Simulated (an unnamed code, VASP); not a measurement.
# AlP: VASP beside the unnamed code, part 2 of 3

Aim: how closely do two programs agree when they are given the same cell, functional and k mesh?

VASP 6.6.1 and the unnamed code.

So far: The structure; the unnamed code: zone-centre phonons, RPBE.

### 3. VASP: zone-centre phonons, RPBE

Level of this step: RPBE; plane waves and PAW (P, Al) (VASP).

The same cell, functional and mesh now go to VASP, with its own data sets and cutoff.

Lines of VASP's logs that name or quote its potential files are left out.

INCAR

```
SYSTEM = AlP
PREC = Accurate
ENCUT = 450
EDIFF = 1E-08
NELM = 100
ISMEAR = 0
SIGMA = 0.03
LREAL = .FALSE.
ALGO = Normal
GGA = RP
NBANDS = 10
LORBIT = 11
LWAVE = .FALSE.
LCHARG = .FALSE.
KPAR = 8
IBRION = 8
LEPSILON = .TRUE.
LPEAD = .TRUE.
ISIF = 2
```

POSCAR

```
AlP
1.0
    0.0000000000      2.7692314854      2.7692314854
    2.7692314854      0.0000000000      2.7692314854
    2.7692314854      2.7692314854      0.0000000000
P Al
1 1
Direct
    0.2500000000      0.2500000000      0.2500000000
    0.0000000000      0.0000000000      0.0000000000
```

KPOINTS

```
Automatic mesh
0
Gamma
10 10 10
0 0 0
```

Potentials, in the order of the species: P and Al (PBE family, release 64).

Started as:

```bash
> mpirun -np 8 vasp_std
```

Numbers of over 12 decimals in the logs are rounded to 6 here.

The program printed:

```text
[banner, memory and clock lines left out]
running    8 mpi-ranks, on    1 nodes
 distrk:  each k-point on    1 cores,    8 groups
 distr:  one band on    1 cores,    1 groups

 POSCAR found type information on POSCAR P Al
 POSCAR found :  2 types and       2 ions
|                                                                             |
|           W    W    AA    RRRRR   N    N  II  N    N   GGGG   !!!           |
|           W    W   A  A   R    R  NN   N  II  NN   N  G    G  !!!           |
|           W    W  A    A  R    R  N N  N  II  N N  N  G       !!!           |
|           W WW W  AAAAAA  RRRRR   N  N N  II  N  N N  G  GGG   !            |
|           WW  WW  A    A  R   R   N   NN  II  N   NN  G    G                |
|           W    W  A    A  R    R  N    N  II  N    N   GGGG   !!!           |
|                                                                             |
|     For optimal performance we recommend to set                             |
|       NCORE = 2 up to number-of-cores-per-socket                            |
|     NCORE specifies how many cores store one orbital (NPAR=cpu/NCORE).      |
|     This setting can greatly improve the performance of VASP for DFT.       |
|     The default, NCORE=1 might be grossly inefficient on modern             |
|     multi-core architectures or massively parallel machines. Do your        |
|     Unfortunately you need to use the default for GW and RPA                |
|     calculations (for HF NCORE is supported but not extensively tested      |
|     yet).                                                                   |
|                                                                             |

|                                                                             |
|               ----> ADVICE to this user running VASP <----                  |
|                                                                             |
|     You enforced a specific xc type in the INCAR file but a different       |
|     [... a line on the potential file left out ...]
|     I HOPE YOU KNOW WHAT YOU ARE DOING!                                     |
|                                                                             |

 LDA part: xc-table for (Slater+PW92), standard interpolation
 POSCAR, INCAR and KPOINTS ok, starting setup
 FFT: planning ... GRIDC
 FFT: planning ... GRID_SOFT
 FFT: planning ... GRID
 WAVECAR not read
 entering main loop
       N       E                     dE             d eps       ncg     rms          rms(c)
DAV:   1     0.117880210841E+02    0.11788E+02   -0.28278E+03   956   0.531E+02
DAV:   2    -0.935142898953E+01   -0.21139E+02   -0.20477E+02  1294   0.880E+01
DAV:   3    -0.101254945160E+02   -0.77407E+00   -0.77211E+00  1140   0.166E+01
DAV:   4    -0.101321505259E+02   -0.66560E-02   -0.66554E-02  1174   0.193E+00
DAV:   5    -0.101322583041E+02   -0.10778E-03   -0.10778E-03  1172   0.223E-01    0.512E+00
DAV:   6    -0.985827797468E+01    0.27398E+00   -0.61400E-01  1016   0.311E+00    0.325E+00
DAV:   7    -0.983057471976E+01    0.27703E-01   -0.22037E-01  1166   0.208E+00    0.153E+00
DAV:   8    -0.983494300844E+01   -0.43683E-02   -0.19600E-02  1024   0.762E-01    0.300E-01
DAV:   9    -0.983492792067E+01    0.15088E-04   -0.65371E-04  1114   0.159E-01    0.138E-01
DAV:  10    -0.983537275999E+01   -0.44484E-03   -0.91574E-04  1022   0.175E-01    0.404E-02
DAV:  11    -0.983537184460E+01    0.91540E-06   -0.50791E-05  1318   0.318E-02    0.108E-02
DAV:  12    -0.983537708667E+01   -0.52421E-05   -0.90734E-06  1034   0.186E-02    0.735E-03
DAV:  13    -0.983537809722E+01   -0.10105E-05   -0.23915E-06  1034   0.853E-03    0.188E-03
DAV:  14    -0.983537813527E+01   -0.38046E-07   -0.91048E-08  1142   0.189E-03    0.174E-03
DAV:  15    -0.983537808724E+01    0.48026E-07   -0.16636E-08  1008   0.785E-04    0.268E-04
DAV:  16    -0.983537808337E+01    0.38771E-08   -0.11515E-09   522   0.173E-04
   1 F= -.98353781E+01 E0= -.98353781E+01  d E =-.323383E-11
 Linear response reoptimize wavefunctions to high precision
DAV:   1    -0.983537809515E+01   -0.11787E-07   -0.19784E-10   788   0.932E-05
DAV:   2    -0.983537809515E+01   -0.90949E-12   -0.81126E-12   490   0.220E-05
 Linear response to external field (no local field effect), progress :
  Direction:   1
       N       E                     dE             d eps       ncg     rms          rms(c)
RMM:   1    -0.103855654438E+01   -0.10386E+01   -0.42267E+00   545   0.361E+00
RMM:   2    -0.107394322213E+01   -0.35387E-01   -0.15967E-02   564   0.749E-01
RMM:   3    -0.107414124204E+01   -0.19802E-03   -0.29904E-04   564   0.897E-02
RMM:   4    -0.107414381439E+01   -0.25724E-05   -0.59693E-06   564   0.150E-02
RMM:   5    -0.107414387665E+01   -0.62263E-07   -0.18140E-07   564   0.252E-03
RMM:   6    -0.107414387852E+01   -0.18644E-08   -0.10558E-08   549   0.550E-04
 change of polarisation eV/A/(eV/A) component  1 :     2.148     1.126     0.219
 dielectric tensor                  component  1 :    10.153     4.796     0.933
 Linear response to external field (no local field effect), progress :
  Direction:   2
       N       E                     dE             d eps       ncg     rms          rms(c)
RMM:   1    -0.107183378041E+01   -0.10718E+01   -0.43435E+00   542   0.363E+00
[...]
RMM:  12    -0.915822303750E+00   -0.16238E-05    0.72516E-08  5540   0.674E-05    0.131E-05
RMM:  13    -0.915821950283E+00    0.35347E-06   -0.34152E-09  4570   0.449E-05    0.136E-05
RMM:  14    -0.915821649646E+00    0.30064E-06    0.18741E-09  2373   0.317E-05    0.392E-06
 change of polarisation eV/A/(eV/A) component  1 :     1.637     0.426     0.260
 dielectric tensor                  component  1 :     7.975     1.815     1.107
 Linear response to external field, progress :
  Direction:   2
       N       E                     dE             d eps       ncg     rms          rms(c)
RMM:   1    -0.856433829849E+00   -0.85643E+00   -0.34043E+00  1927   0.333E+00
RMM:   2    -0.884691615066E+00   -0.28258E-01   -0.13423E-02  2052   0.684E-01    0.146E+00
RMM:   3    -0.840671984084E+00    0.44020E-01   -0.44192E-02  5222   0.966E-01    0.774E-01
RMM:   4    -0.879501042818E+00   -0.38829E-01   -0.32301E-02  6782   0.882E-01    0.235E-01
RMM:   5    -0.912910092045E+00   -0.33409E-01   -0.25617E-03  5280   0.321E-01    0.751E-02
RMM:   6    -0.913353517627E+00   -0.44343E-03   -0.10164E-04  6733   0.483E-02    0.530E-02
RMM:   7    -0.915830575417E+00   -0.24771E-02   -0.11145E-04  5645   0.637E-02    0.170E-02
RMM:   8    -0.915728607567E+00    0.10197E-03   -0.35371E-06  6300   0.923E-03    0.374E-03
RMM:   9    -0.915833385882E+00   -0.10478E-03   -0.59217E-07  6062   0.449E-03    0.221E-03
RMM:  10    -0.915824410166E+00    0.89757E-05   -0.29005E-08  6667   0.993E-04    0.833E-04
RMM:  11    -0.915820994882E+00    0.34153E-05    0.53066E-08  6377   0.454E-04    0.739E-05
RMM:  12    -0.915822619617E+00   -0.16247E-05   -0.58629E-08  5541   0.674E-05    0.131E-05
RMM:  13    -0.915822261773E+00    0.35784E-06   -0.57568E-09  4554   0.447E-05    0.136E-05
RMM:  14    -0.915821960568E+00    0.30120E-06   -0.95468E-09  2366   0.319E-05    0.379E-06
 change of polarisation eV/A/(eV/A) component  2 :     0.364     1.637     0.259
 dielectric tensor                  component  2 :     1.552     7.975     1.103
 Linear response to external field, progress :
  Direction:   3
       N       E                     dE             d eps       ncg     rms          rms(c)
RMM:   1    -0.856459446922E+00   -0.85646E+00   -0.34046E+00  1929   0.333E+00
RMM:   2    -0.884691725096E+00   -0.28232E-01   -0.13414E-02  2052   0.684E-01    0.146E+00
RMM:   3    -0.840672108915E+00    0.44020E-01   -0.44191E-02  5226   0.966E-01    0.774E-01
RMM:   4    -0.879501094507E+00   -0.38829E-01   -0.32301E-02  6784   0.882E-01    0.235E-01
RMM:   5    -0.912910276332E+00   -0.33409E-01   -0.25618E-03  5283   0.321E-01    0.751E-02
RMM:   6    -0.913353489628E+00   -0.44321E-03   -0.10163E-04  6734   0.483E-02    0.531E-02
RMM:   7    -0.915830592978E+00   -0.24771E-02   -0.11146E-04  5645   0.637E-02    0.170E-02
RMM:   8    -0.915728602367E+00    0.10199E-03   -0.35388E-06  6300   0.923E-03    0.374E-03
RMM:   9    -0.915833392066E+00   -0.10479E-03   -0.59865E-07  6062   0.449E-03    0.221E-03
RMM:  10    -0.915824413347E+00    0.89787E-05   -0.49560E-08  6671   0.993E-04    0.833E-04
RMM:  11    -0.915820997415E+00    0.34159E-05   -0.11643E-08  6377   0.454E-04    0.738E-05
RMM:  12    -0.915822620856E+00   -0.16234E-05    0.53595E-08  5542   0.675E-05    0.132E-05
RMM:  13    -0.915822264146E+00    0.35671E-06   -0.37883E-10  4562   0.447E-05    0.136E-05
RMM:  14    -0.915821962016E+00    0.30213E-06   -0.11561E-08  2384   0.319E-05    0.379E-06
 change of polarisation eV/A/(eV/A) component  3 :     0.300     0.386     1.637
 dielectric tensor                  component  3 :     1.278     1.644     7.975
 Linear response DOF=           2
 Linear response progress:
  Degree of freedom:   1/  2
       N       E                     dE             d eps       ncg     rms          rms(c)
RMM:   1    -0.493305536857E-01   -0.49331E-01    0.45783E-02  7965   0.145E+00
RMM:   2    -0.483141137025E-01    0.10164E-02   -0.79040E-04  5314   0.213E-01    0.114E-01
RMM:   3    -0.486653015806E-01   -0.35119E-03   -0.92388E-05  5465   0.573E-02    0.617E-02
RMM:   4    -0.492300851106E-01   -0.56478E-03   -0.85175E-05  5435   0.467E-02    0.147E-02
RMM:   5    -0.492652155620E-01   -0.35130E-04   -0.43510E-06  5638   0.154E-02    0.718E-03
RMM:   6    -0.492637835922E-01    0.14320E-05   -0.45562E-08  5852   0.201E-03    0.613E-03
RMM:   7    -0.492643938480E-01   -0.61026E-06   -0.19406E-08  5480   0.252E-03    0.118E-03
RMM:   8    -0.492644411558E-01   -0.47308E-07    0.20505E-08  5861   0.261E-04    0.424E-04
RMM:   9    -0.492643428575E-01    0.98298E-07   -0.13212E-08  5604   0.236E-04    0.385E-05
RMM:  10    -0.492645917021E-01   -0.24884E-06    0.36839E-09  5992   0.417E-05    0.342E-05
RMM:  11    -0.492646166752E-01   -0.24973E-07    0.13906E-08  5813   0.170E-05    0.844E-06
RMM:  12    -0.492646131528E-01    0.35224E-08    0.16879E-08  6129   0.405E-06    0.418E-06
 first order change of Fermi-energy  -0.82508E+01
 force on displaced ion       1 direction 1 :  -9.349   0.000   0.000
 Born effective charge ion    1 direction 1 :  -2.265   0.000   0.000
 Linear response progress:
  Degree of freedom:   2/  2
       N       E                     dE             d eps       ncg     rms          rms(c)
RMM:   1    -0.709335722542E-02   -0.70934E-02   -0.43157E-04  8273   0.577E-01
RMM:   2    -0.590932171784E-02    0.11840E-02   -0.45456E-04  5308   0.141E-01    0.636E-02
RMM:   3    -0.582543011270E-02    0.83892E-04   -0.76078E-06  5569   0.375E-02    0.394E-02
RMM:   4    -0.576445380382E-02    0.60976E-04    0.19005E-06  5261   0.404E-02    0.575E-03
RMM:   5    -0.574451228957E-02    0.19942E-04    0.17329E-06  5581   0.103E-02    0.119E-03
RMM:   6    -0.573864690936E-02    0.58654E-05    0.84525E-07  5680   0.250E-03    0.689E-04
RMM:   7    -0.573600793754E-02    0.26390E-05    0.70604E-07  5572   0.119E-03    0.170E-04
RMM:   8    -0.573562653825E-02    0.38140E-06   -0.87846E-08  5689   0.446E-04    0.454E-05
RMM:   9    -0.573570163035E-02   -0.75092E-07    0.11669E-08  5830   0.101E-04    0.182E-05
RMM:  10    -0.573566707577E-02    0.34555E-07   -0.16204E-08  5799   0.414E-05    0.526E-06
RMM:  11    -0.573567022785E-02   -0.31521E-08   -0.11272E-08  6025   0.956E-06    0.152E-06
 first order change of Fermi-energy   0.82510E+01
 force on displaced ion       2 direction 1 :  -9.349   0.000   0.000
 Born effective charge ion    2 direction 1 :   2.263   0.000   0.000
 Born effective charges drift removed
 Linear response finished
```

From OUTCAR (step 3):

```text
ion  position               nearest neighbor table
   1  0.250  0.250  0.250-   2 2.40   2 2.40   2 2.40   2 2.40
   2  0.000  0.000  0.000-   1 2.40   1 2.40   1 2.40   1 2.40

  LATTYP: Found a face centered cubic cell.
 ALAT       =     5.5384629708

 Subroutine GETGRP returns: Found 24 space group operations
 (whereof 24 operations were pure point group operations)

The static configuration has the point symmetry T_d .

 Found     47 irreducible k-points:

   k-points           NKPTS =     47   k-points in BZ     NKDIM =     47   number of bands    NBANDS=     10

   dimension x,y,z NGX =    28 NGY =   28 NGZ =   28
   dimension x,y,z NGXF=    56 NGYF=   56 NGZF=   56

   ENCUT  =  450.0 eV  33.07 Ry    5.75 a.u.   6.77  6.77  6.77*2*pi/ulx,y,z

   NELECT =       8.0000    total number of electrons

 k-points in reciprocal lattice and weights: Automatic mesh
   0.00000000  0.00000000  0.00000000       0.001
   0.10000000  0.00000000  0.00000000       0.008
   0.20000000  0.00000000  0.00000000       0.008
   0.30000000  0.00000000  0.00000000       0.008
   0.40000000  0.00000000  0.00000000       0.008
   0.50000000  0.00000000  0.00000000       0.004
   0.10000000  0.10000000  0.00000000       0.006
   0.20000000  0.10000000  0.00000000       0.024
   0.30000000  0.10000000  0.00000000       0.024
[...]
-0.30000000  0.40000000  0.20000000       0.024
  -0.30000000  0.50000000  0.20000000       0.012

 average (electrostatic) potential at core
       1 -83.0180       2 -75.6895

  Total        0.0010809      0.0010809      0.0010809      0.0000000      0.0000000     -0.0000000
  in kB        0.0407763      0.0407763      0.0407763      0.0000000      0.0000000     -0.0000000
  external PRESSURE =       0.0407763 kB  Pullay stress =       0.0000000 kB

  energy-cutoff  :      450.00
  volume of cell :       42.47
      direct lattice vectors                 reciprocal lattice vectors
     0.000000000  2.769231485  2.769231485    -0.180555509  0.180555509  0.180555509
     2.769231485  0.000000000  2.769231485     0.180555509 -0.180555509  0.180555509
     2.769231485  2.769231485  0.000000000     0.180555509  0.180555509 -0.180555509

 POSITION                                       TOTAL-FORCE (eV/Angst)
 -----------------------------------------------------------------------------------
      1.38462      1.38462      1.38462        -0.000000     -0.000000     -0.000000
      0.00000      0.00000      0.00000         0.000000      0.000000      0.000000
 -----------------------------------------------------------------------------------
    total drift:                               -0.000001     -0.000001     -0.000001

 MACROSCOPIC STATIC DIELECTRIC TENSOR (including local field effects in DFT)
 ------------------------------------------------------
           7.975451    -0.000000     0.000000
           0.000000     7.975451     0.000000
           0.000000    -0.000000     7.975451
 ------------------------------------------------------

 PIEZOELECTRIC TENSOR (including local field effects)  for field in x, y, z        (C/m^2)
          XX          YY          ZZ          XY          YZ          ZX
  --------------------------------------------------------------------------------
  x     0.00000    -0.00000    -0.00000     0.00000    -0.69068     0.00000
  y    -0.00000     0.00000    -0.00000     0.00000     0.00000    -0.69068
  z    -0.00000    -0.00000     0.00000    -0.69068     0.00000     0.00000

 BORN EFFECTIVE CHARGES (including local field effects) (in |e|, cummulative output)
 ---------------------------------------------------------------------------------
 ion    1
    1    -2.26296     0.00000     0.00000
    2     0.00000    -2.26296     0.00000
    3    -0.00000    -0.00000    -2.26296
 ion    2
    1     2.26296     0.00000     0.00000
    2     0.00000     2.26296     0.00000
    3     0.00000     0.00000     2.26296

 Eigenvectors and eigenvalues of the dynamical matrix
 ----------------------------------------------------

   1 f  =   12.587849 THz    79.091789 2PiTHz  419.885454 cm-1    52.059138 meV
             X         Y         Z           dx          dy          dz
      1.384616  1.384616  1.384616    -0.000000    0.682298    0.000000
      0.000000  0.000000  0.000000    -0.000000   -0.731075    0.000000

   2 f  =   12.587849 THz    79.091789 2PiTHz  419.885454 cm-1    52.059138 meV
             X         Y         Z           dx          dy          dz
      1.384616  1.384616  1.384616     0.682298   -0.000000    0.000000
      0.000000  0.000000  0.000000    -0.731075    0.000000    0.000000

   3 f  =   12.587849 THz    79.091789 2PiTHz  419.885454 cm-1    52.059138 meV
             X         Y         Z           dx          dy          dz
      1.384616  1.384616  1.384616     0.000000    0.000000   -0.682298
      0.000000  0.000000  0.000000     0.000000    0.000000    0.731075

   4 f/i=    0.000265 THz     0.001662 2PiTHz    0.008825 cm-1     0.001094 meV
             X         Y         Z           dx          dy          dz
      1.384616  1.384616  1.384616     0.000000   -0.731075   -0.000000
      0.000000  0.000000  0.000000     0.000000   -0.682298    0.000000

   5 f/i=    0.000265 THz     0.001662 2PiTHz    0.008825 cm-1     0.001094 meV
             X         Y         Z           dx          dy          dz
      1.384616  1.384616  1.384616    -0.000000   -0.000000    0.731075
      0.000000  0.000000  0.000000     0.000000    0.000000    0.682298

   6 f/i=    0.000265 THz     0.001662 2PiTHz    0.008825 cm-1     0.001094 meV
             X         Y         Z           dx          dy          dz
      1.384616  1.384616  1.384616     0.731075    0.000000    0.000000
      0.000000  0.000000  0.000000     0.682298    0.000000    0.000000

 MACROSCOPIC STATIC DIELECTRIC TENSOR IONIC CONTRIBUTION
 ------------------------------------------------------
           2.333709    -0.000000     0.000000
          -0.000000     2.333709     0.000000
           0.000000     0.000000     2.333709
 ------------------------------------------------------

 ELASTIC MODULI CONTR FROM IONIC RELAXATION (kBar)
 Direction    XX          YY          ZZ          XY          YZ          ZX
 --------------------------------------------------------------------------------
 XX          -0.0000     -0.0000     -0.0000      0.0000      0.0000      0.0000
 YY          -0.0000     -0.0000     -0.0000      0.0000      0.0000     -0.0000
 ZZ          -0.0000     -0.0000     -0.0000      0.0000      0.0000      0.0000
 XY           0.0000      0.0000      0.0000   -194.7827     -0.0000     -0.0000
 YZ           0.0000      0.0000      0.0000     -0.0000   -194.7827      0.0000
 ZX           0.0000     -0.0000      0.0000     -0.0000      0.0000   -194.7827
 --------------------------------------------------------------------------------

 PIEZOELECTRIC TENSOR IONIC CONTR  for field in x, y, z        (C/m^2)
          XX          YY          ZZ          XY          YZ          ZX
  --------------------------------------------------------------------------------
  x    -0.00000    -0.00000    -0.00000     0.00000     0.63441    -0.00000
  y    -0.00000     0.00000    -0.00000     0.00000    -0.00000     0.63441
  z    -0.00000    -0.00000    -0.00000     0.63441     0.00000     0.00000
```

Energies printed during the response cycles are not total energies of the cell.

### 4. Side by side

Known differences besides the PAW data sets themselves: the cutoff is 420 eV in the unnamed code and 450 eV in VASP; the unnamed code makes its cores anew for this functional, VASP keeps those of its PBE data sets; VASP leaves aspherical gradient terms in its spheres out (LASPH is not set), the unnamed code keeps them. Total energies have different zeros and are not compared.

Both answers:

| quantity | unnamed code | VASP | difference |
| --- | --- | --- | --- |
| ε∞ xx | 7.97 | 7.98 | -0.10 % |
| ε∞ yy | 7.97 | 7.98 | -0.10 % |
| ε∞ zz | 7.97 | 7.98 | -0.10 % |
| Born charge of P1 (mean of the diagonal) (e) | -2.26 | -2.26 | +0.01 |
| Born charge of Al2 (mean of the diagonal) (e) | 2.26 | 2.26 | -0.01 |
| mode 4 to 6 (cm⁻¹) | 421.6 | 419.9 | +0.41 % |

### 5. Looking for the cause

An all-electron run, which needs no data sets, serves as referee.

| run | difference in mode 4 to 6 (%) |
| --- | --- |
| as above | 0.41 |
| unnamed code's all-electron LAPW method | 0.33 |

The further unnamed-code run took 24 s on 4 threads of Arm Neoverse V1, shared host.

(Part 2 of 3 ends here.)

[Lines on the potential files, build, host, timing and source positions are cut from VASP's logs without a mark.]

[Logs are printed without paths, hosts, clocks, repeated set-up lines and the standing remarks that a program may print on its own settings, such as how far it seeks lower states.]

[Hosts, paths, dates, database ids (printed as entryN), source tags and the programs' standing remarks are cut or masked in the printed files.]
